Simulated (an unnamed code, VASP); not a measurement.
**AgCl (Chlorargyrite) in two plane-wave programs**

Aim: how closely do two programs agree when they are given the same cell, functional and k mesh? The cell is taken from a series of runs on this material, whose earlier steps may have relaxed, scaled, displaced or heated it; both programs get it as it stands.

Calculated with the unnamed code; plane waves, with VASP 6.6.1 beside it; PBE.

### 1. The starting structure

Symmetry: Fm-3m, No. 225, cubic system. The conventional cell has a = 5.415 Å, b = 5.415 Å, c = 5.415 Å, α = 90.00°, β = 90.00°, γ = 90.00°. Nearest to Ag lie 6 Cl at 2.71 Å. Nearest to Cl lie 6 Ag at 2.71 Å. Farther neighbours and most contacts between anions are not listed.

### 2. VASP: single point, PBE

A single point takes one fixed geometry, so differences don't come from the geometry; what else differs is listed under the comparison.

Lines of VASP's logs that name or quote its potential files are left out.

INCAR reads:

```
SYSTEM = AgCl
PREC = Accurate
ENCUT = 520
EDIFF = 1E-7
ISMEAR = 0
SIGMA = 0.01
LREAL = .FALSE.
LASPH = .TRUE.
NELM = 100
ALGO = Normal
ISIF = 2
LWAVE = .FALSE.
LCHARG = .FALSE.
GGA = PE
NBANDS = 16
```

POSCAR reads:

```
AgCl
1.0
    0.0000000000      2.7073718484      2.7073718484
    2.7073718484      0.0000000000      2.7073718484
    2.7073718484      2.7073718484      0.0000000000
Ag Cl
1 1
Direct
    0.0000000000      0.0000000000      0.0000000000
    0.5000000000      0.5000000000      0.5000000000
```

KPOINTS reads:

```
Automatic mesh
0
G
  7 7 7
  0 0 0
```

PAW data sets: Ag and Cl (PBE family, release 64).

Run with:

```bash
$ mpirun -np 1 vasp_std > vasp.out
```

Numbers of over 12 decimals in the logs are rounded to 6 here.

The program printed:

```text
[banner, memory and clock lines left out]
POSCAR found type information on POSCAR AgCl
 POSCAR found :  2 types and       2 ions
 LDA part: xc-table for (Slater+PW92), standard interpolation
 POSCAR, INCAR and KPOINTS ok, starting setup
 FFT: planning ... GRIDC
 FFT: planning ... GRID_SOFT
 FFT: planning ... GRID
 WAVECAR not read
 entering main loop
N       E                     dE             d eps       ncg     rms          rms(c)
DAV:   1     0.106149388926E+03    0.10615E+03   -0.87724E+03   656   0.103E+03
DAV:   2    -0.166437898570E+01   -0.10781E+03   -0.99816E+02   808   0.232E+02
DAV:   3    -0.547673148784E+01   -0.38124E+01   -0.38039E+01   784   0.455E+01
DAV:   4    -0.550152114706E+01   -0.24790E-01   -0.24787E-01   816   0.401E+00
DAV:   5    -0.550184529422E+01   -0.32415E-03   -0.32415E-03   776   0.441E-01    0.755E+00
DAV:   6    -0.533326663480E+01    0.16858E+00   -0.23461E-01   768   0.647E+00    0.484E+00
DAV:   7    -0.532918012219E+01    0.40865E-02   -0.98287E-02   784   0.208E+00    0.214E+00
DAV:   8    -0.532836193600E+01    0.81819E-03   -0.40845E-03   776   0.670E-01    0.328E-01
DAV:   9    -0.532841698144E+01   -0.55045E-04   -0.55253E-04   760   0.257E-01    0.314E-02
DAV:  10    -0.532846518706E+01   -0.48206E-04   -0.53874E-05   744   0.680E-02    0.210E-02
DAV:  11    -0.532846975287E+01   -0.45658E-05   -0.55477E-06   792   0.176E-02    0.572E-03
DAV:  12    -0.532846978761E+01   -0.34742E-07   -0.39858E-07   728   0.436E-03
   1 F= -.53284698E+01 E0= -.53284698E+01  d E =-.139125E-17
```

From OUTCAR (step 2):

```text
 ion  position               nearest neighbor table
   1  0.000  0.000  0.000-   2 2.71   2 2.71   2 2.71   2 2.71   2 2.71   2 2.71
   2  0.500  0.500  0.500-   1 2.71   1 2.71   1 2.71   1 2.71   1 2.71   1 2.71

----------------------------------------------------------------------------------------

  volume of cell :      39.6893

  direct lattice vectors                    reciprocal lattice vectors
     0.000000000  2.707371848  2.707371848    -0.184680948  0.184680948  0.184680948
     2.707371848  0.000000000  2.707371848     0.184680948 -0.184680948  0.184680948
     2.707371848  2.707371848  0.000000000     0.184680948  0.184680948 -0.184680948

 Following reciprocal coordinates:
            Coordinates               Weight
  0.000000  0.000000  0.000000      1.000000
  0.142857  0.000000  0.000000      8.000000
  0.285714  0.000000  0.000000      8.000000
  0.428571  0.000000  0.000000      8.000000
  0.142857  0.142857  0.000000      6.000000
  0.285714  0.142857  0.000000     24.000000
  0.428571  0.142857  0.000000     24.000000
 -0.428571  0.142857  0.000000     24.000000
 -0.285714  0.142857  0.000000     24.000000
 -0.142857  0.142857  0.000000     12.000000
  0.285714  0.285714  0.000000      6.000000
  0.428571  0.285714  0.000000     24.000000
 -0.428571  0.285714  0.000000     24.000000
 -0.285714  0.285714  0.000000     12.000000
  0.428571  0.428571  0.000000      6.000000
 -0.428571  0.428571  0.000000     12.000000
  0.428571  0.285714  0.142857     24.000000
 -0.428571  0.285714  0.142857     48.000000
 -0.428571  0.428571  0.142857     24.000000
 -0.285714  0.428571  0.142857     24.000000
   k-points           NKPTS =     20   k-points in BZ     NKDIM =     20   number of bands    NBANDS=     16
   number of dos      NEDOS =    301   number of ions     NIONS =      2
   total plane-waves  NPLWV =  21952
   dimension x,y,z NGX =    28 NGY =   28 NGZ =   28
   dimension x,y,z NGXF=    56 NGYF=   56 NGZF=   56
   ions per type =               1   1
[...]
7       2.7679      2.00000
      8       4.0898      2.00000
      9       4.6006      2.00000
     10       9.5763      0.00000
     11      10.5547      0.00000
     12      12.7595      0.00000
     13      12.8808      0.00000
     14      18.1035      0.00000
     15      18.3438      0.00000
     16      19.5935      0.00000

 k-point     9 :      -0.2857    0.1429    0.0000
  band No.  band energies     occupation
      1     -10.4553      2.00000
      2      -0.5473      2.00000
      3       0.2449      2.00000
      4       0.5647      2.00000
      5       2.2966      2.00000
      6       2.3924      2.00000
      7       2.7183      2.00000
      8       3.4591      2.00000
      9       4.6546      2.00000
     10       9.1195      0.00000
     11      11.4044      0.00000
     12      12.7868      0.00000
     13      13.0785      0.00000
     14      16.7487      0.00000
     15      18.9479      0.00000
     16      19.1912      0.00000

 k-point    10 :      -0.1429    0.1429    0.0000
  band No.  band energies     occupation
      1     -10.6605      2.00000
      2       0.1993      2.00000
      3       0.6184      2.00000
      4       1.1610      2.00000
      5       2.1404      2.00000
      6       2.2658      2.00000
      7       2.7449      2.00000
      8       2.7464      2.00000
      9       4.0507      2.00000
     10       7.7509      0.00000
     11      13.2387      0.00000
     12      13.2613      0.00000
     13      14.3521      0.00000
     14      15.9251      0.00000
     15      18.0293      0.00000
     16      19.0354      0.00000

 k-point    11 :       0.2857    0.2857    0.0000
  band No.  band energies     occupation
      1     -10.5203      2.00000
      2      -0.3356      2.00000
      3       1.2904      2.00000
      4       1.2904      2.00000
      5       1.7724      2.00000
      6       2.1960      2.00000
      7       2.7971      2.00000
      8       2.7971      2.00000
      9       3.2857      2.00000
     10       8.3541      0.00000
     11      12.0640      0.00000
     12      13.2399      0.00000
     13      15.1388      0.00000
     14      15.1388      0.00000
     15      19.5421      0.00000
     16      21.4928      0.00000

------------------------ aborting loop because EDIFF is reached ----------------------------------------

  FORCE on cell =-STRESS in cart. coord.  units (eV):
  Direction    XX          YY          ZZ          XY          YZ          ZX
  --------------------------------------------------------------------------------------
  augment    72.50856    72.50856    72.50856     0.00002     0.00002     0.00002
  -------------------------------------------------------------------------------------
  Total        1.4343339      1.4343339      1.4343339      0.0000000     -0.0000000      0.0000000
  in kB       57.9011400     57.9011400     57.9011400      0.0000000     -0.0000000      0.0000000
  external PRESSURE =      57.9011400 kB  Pullay stress =       0.0000000 kB

 VOLUME and BASIS-vectors are now :
 -----------------------------------------------------------------------------
  energy-cutoff  :      520.00
  volume of cell :       39.69
      direct lattice vectors                 reciprocal lattice vectors
     0.000000000  2.707371848  2.707371848    -0.184680948  0.184680948  0.184680948
     2.707371848  0.000000000  2.707371848     0.184680948 -0.184680948  0.184680948
     2.707371848  2.707371848  0.000000000     0.184680948  0.184680948 -0.184680948

 POSITION                                       TOTAL-FORCE (eV/Angst)
 -----------------------------------------------------------------------------------
      0.00000      0.00000      0.00000        -0.000000     -0.000000     -0.000000
      2.70737      2.70737      2.70737         0.000000      0.000000      0.000000
 -----------------------------------------------------------------------------------
    total drift:                                0.000000      0.000000      0.000000

  FREE ENERGIE OF THE ION-ELECTRON SYSTEM (eV)
  ---------------------------------------------------
  free  energy   TOTEN  =        -5.3284697876 eV

  energy  without entropy=       -5.3284697876  energy(sigma->0) =       -5.32846979

[... 9 further parts left out ...]
```

The run ends at a pressure of 5.79 GPa.

### 3. The unnamed code: single point, PBE

The unnamed code runs on its default PAW (the set named soft_2) files.

The same cell, functional and mesh now go to the unnamed code, which takes its cutoff from its data sets.

input.yaml reads:

```yaml
crystal:
  lattice:
    - [0.0, 2.7073718484, 2.7073718484]
    - [2.7073718484, 0.0, 2.7073718484]
    - [2.7073718484, 2.7073718484, 0.0]
  atoms:
    - { symbol: Ag, position: [0.0, 0.0, 0.0] }
    - { symbol: Cl, position: [0.5, 0.5, 0.5] }
kpoints:
  mp_grid: { grid: [7, 7, 7] }
scf:
  occupations: { method: fixed }
hamiltonian:
  xc: pbe
  pseudopotentials: { kind: paw }
output:
  optics:
    e_range: [0, 20]
    de: 0.05
    sigma: 0.1
    nscf_kmesh: { grid: [8, 8, 8] }
    bands: { spectra_wanted_up_to: 20 }
```

Run with:

```bash
$ dft run input.yaml --threads 4 --pin off --max-ram 8192MiB --backend cpu --events-out ev --progress --plain --runs-dir out
```

The program printed:

```text
Engine: dft, x86_64-unknown-linux-gnu
Pseudopotentials: kind: paw
Pseudopotential: Ag, paw, valence charge 19, recommended cutoff 420 eV (normal), Ag.paw
Pseudopotential: Cl, paw, valence charge 7, recommended cutoff 420 eV (normal), Cl.paw
Functional definition: PBE
  parameter kappa = 0.804
  parameter beta = 0.066725
  exchange = pbe_x(kappa = kappa, mu = beta*pi^2/3)
  correlation = pbe_c(beta = beta)
Crystal: 2 atoms, lattice volume = 39.689 Å³
Basis set: ecut = 420 eV, 749 PW (Γ)
Bands: 17, of which v1, the nominal top of the filled ones, is band 13 counted from 1 (12 counted from 0)
Symmetry: 48 space group operations
Space group: Fm-3m (ITA 225), of the structure as read, at distance tolerance 3.4e-5 Å
k-points: 20 of 343
Non-local potential: Ag, projectors of the file, l = 0: 3, l = 1: 2, l = 2: 2, l = 3: 1
Non-local potential: Cl, projectors of the file, l = 0: 2, l = 1: 2, l = 2: 2
PAW form: soft (Blöchl's): semilocal exchange-correlation on the pseudo side does not see the compensation charge
PAW one-centre angular grid: Ag, 590 points (default); XC on 64 Gauss nodes
PAW one-centre angular grid: Cl, 110 points (default); XC on 64 Gauss nodes
Initial density: superposition of atomic densities (neutral atoms: chi_scale 0, normalization atom), corrected by the library's trained network
Initial wavefunctions: pseudopotential atomic-orbital guess
Functional: x = pbe(κ = 0.804, μ = 0.219515), c = pbe(β = 0.066725)
SCF iter   1: F=—  HF=-8670.823287 eV  |F-HF|=—  |Δ(HF+E_count)|=         —  Δρ=8.98e-4  dr2=2.17e-4  ethr=1.77e-3  ⟨swp⟩=5.0  Hψ=1441  notcnv=0  defer=36
preconditioner: auto → none  [insulator: Δε(μ)=0.983 eV  Ē_g=11.269 eV  n_scr=14 (ndim 8)  ℏωp=25.0 eV  f_vac=0.022  ε∞_Penn≈5.9]
SCF iter   2: F=—  HF=-8670.823911 eV  |F-HF|=—  |Δ(HF+E_count)|=   6.24e-4  Δρ=3.32e-4  dr2=2.59e-5  ethr=8.33e-7  ⟨swp⟩=2.7  Hψ=878  notcnv=0  defer=38
SCF iter   3: F=—  HF=-8670.823923 eV  |F-HF|=—  |Δ(HF+E_count)|=   1.20e-5  Δρ=1.78e-4  dr2=5.04e-6  ethr=9.95e-8  ⟨swp⟩=2.1  Hψ=510  notcnv=0  defer=21
SCF iter   4: F=—  HF=-8670.823929 eV  |F-HF|=—  |Δ(HF+E_count)|=   5.55e-6  Δρ=6.94e-5  dr2=9.18e-7  ethr=1.94e-8  ⟨swp⟩=2.0  Hψ=496  notcnv=0
SCF iter   5: F=—  HF=-8670.823926 eV  |F-HF|=—  |Δ(HF+E_count)|=   3.29e-6  Δρ=1.35e-5  dr2=3.64e-8  ethr=3.53e-9  ⟨swp⟩=2.1  Hψ=534  notcnv=0
SCF iter   6: F=—  HF=-8670.823926 eV  |F-HF|=—  |Δ(HF+E_count)|=   6.82e-8  Δρ=3.90e-6  dr2=3.86e-9  ethr=1.40e-10  ⟨swp⟩=2.0  Hψ=511  notcnv=0
SCF iter   7: F=—  HF=-8670.823926 eV  |F-HF|=—  |Δ(HF+E_count)|=   4.97e-9  Δρ=2.32e-7  dr2=1.13e-11  ethr=1.48e-11  ⟨swp⟩=2.0  Hψ=510  notcnv=0
SCF iter   8: F=-8670.823926 eV  HF=-8670.823926 eV  |F-HF|=5.46e-12  |Δ(HF+E_count)|=  4.73e-11  Δρ=1.10e-7  dr2=3.88e-12  ethr=1.00e-12  ⟨swp⟩=3.4  Hψ=1037  notcnv=0
SCF 1 converged in 8 iterations: F = -8670.823926 eV  dr2 = 3.88e-12
  greatest PAW one-centre occupation: 1.000 electrons in one spin orbital (limit 2), on the Ag atom at site 0 (counted from 0), in its partial waves of l = 0
NSCF: frozen V_eff on 29 k-points
output.optics: what the bands over the 34 summed would add to eps1, eps2 and the energy-loss function is held between a lower and an upper bound (7 Lanczos steps). eps1, eps2 and their loss function (loss_summed_bands) are given on every row as the summed bands alone make them. Along an axis, on a row where the two bounds hold the loss function to about 1 % of the greater of itself and 0.5 % of |1/eps|, its cell (loss_completed) is given, with the completed eps1 and eps2 that it is formed of (a cell that is left empty reads nan in the table and null in the record). The two bounds hold it so along every axis on all 401 rows up to 20.000 eV. [rest of the remark cut]
SCF converged after 8 iterations
Free energy (F): -8670.823926 eV
Harris-Foulkes:  -8670.823926 eV  (|F-HF|=5.46e-12)
Internal energy: -8670.823926 eV  (E = F + TS)
E sigma→0 (E₀):  -8670.823926 eV
Fermi energy:    9.285475 eV
--- Per-component energies (eV) ---
  E_band       = -333.262317
  E_kinetic    = 690.861350
  E_local      = -3099.728551  (includes V_loc(G=0)·N_el)
  E_nonlocal   = 112.549775
  E_hartree    = 1366.009332
  E_xc         = -290.839558
  E_vxc        = -355.377014  (∫ρ·V_xc dr)
  E_paw        = -4564.741494  (= ΣΔE_a)
  E_vpaw       = -413.587092  (= ΣTr[D̂ρ^β])
  E_aug_tail   = 0.000416  (compensation charges beyond the density's cutoff)
  E_ewald      = -2884.935196
  E_smearing   = -0.000000  (= −TS)
  E_closure    = 0.000000  (closes the sum)
  Σ components = -8670.823926   (vs F -8670.823926, Δ=0.00e0)
--- Band table (eV; the first three rows and the last of 20) ---
  k-point 0: bands = [... 9 lower, 6.6610, 6.7484, 6.7484, 6.7484, 10.2781, 20.0168, 20.0168, 20.0168]
  k-point 1: bands = [... 9 lower, 6.6978, 6.9714, 7.7249, 7.7249, 11.2188, 18.4654, 19.6140, 19.6140]
  k-point 2: bands = [... 9 lower, 6.8791, 7.1796, 8.6717, 8.6717, 12.7314, 16.7963, 18.0660, 18.0660]
  k-point 19: bands = [... 9 lower, 7.1109, 7.2928, 7.4449, 8.1929, 13.6081, 16.5163, 17.3290, 18.1388]
```

Elapsed: 3.7 s, on 4 threads of Intel Xeon Platinum 8488C (Sapphire Rapids), shared host; peak memory 0.72 GiB.

### 4. Side by side

Known differences besides the potentials themselves: fixed occupations in the unnamed code, narrow Gaussian smearing in VASP; the data sets hold 26 valence electrons in the unnamed code (on its default PAW (the set named soft_2) files) and 18 in VASP; the cutoff is 420 eV in the unnamed code and 520 eV in VASP. Total energies have different zeros and are not compared.

Compared:

```
              quantity  unnamed  VASP  difference
gap on the k mesh (eV)   0.993  0.990      +0.003
```

A gap on the mesh is an upper bound, since the band edges may lie between its points.

### 5. Summary of results

```yaml
difference_in_gap_on_the_k_mesh_single_point_pbe: 0.0027 eV
```

What this shows: The difference in gap on the k mesh is 0.0027 eV (single point, PBE), within the 0.08 eV picked in this series as the mark of a large difference. The data sets hold unlike numbers of valence electrons (26 in the unnamed code and 18 in VASP), so part of the differences may come from the potentials. How closely two codes agree says nothing of how well the functional describes the real material.

[Lines on the potential files, build, host, timing and source positions are cut from VASP's logs without a mark.]

[Logs are printed without paths, hosts, clocks, repeated set-up lines and the standing remarks that a program may print on its own settings, such as how far it seeks lower states.]

[Hosts, paths, dates, database ids (printed as entryN), source tags and the programs' standing remarks are cut or masked in the printed files.]

[VASP runs that did not converge can be left out without a line of their own.]
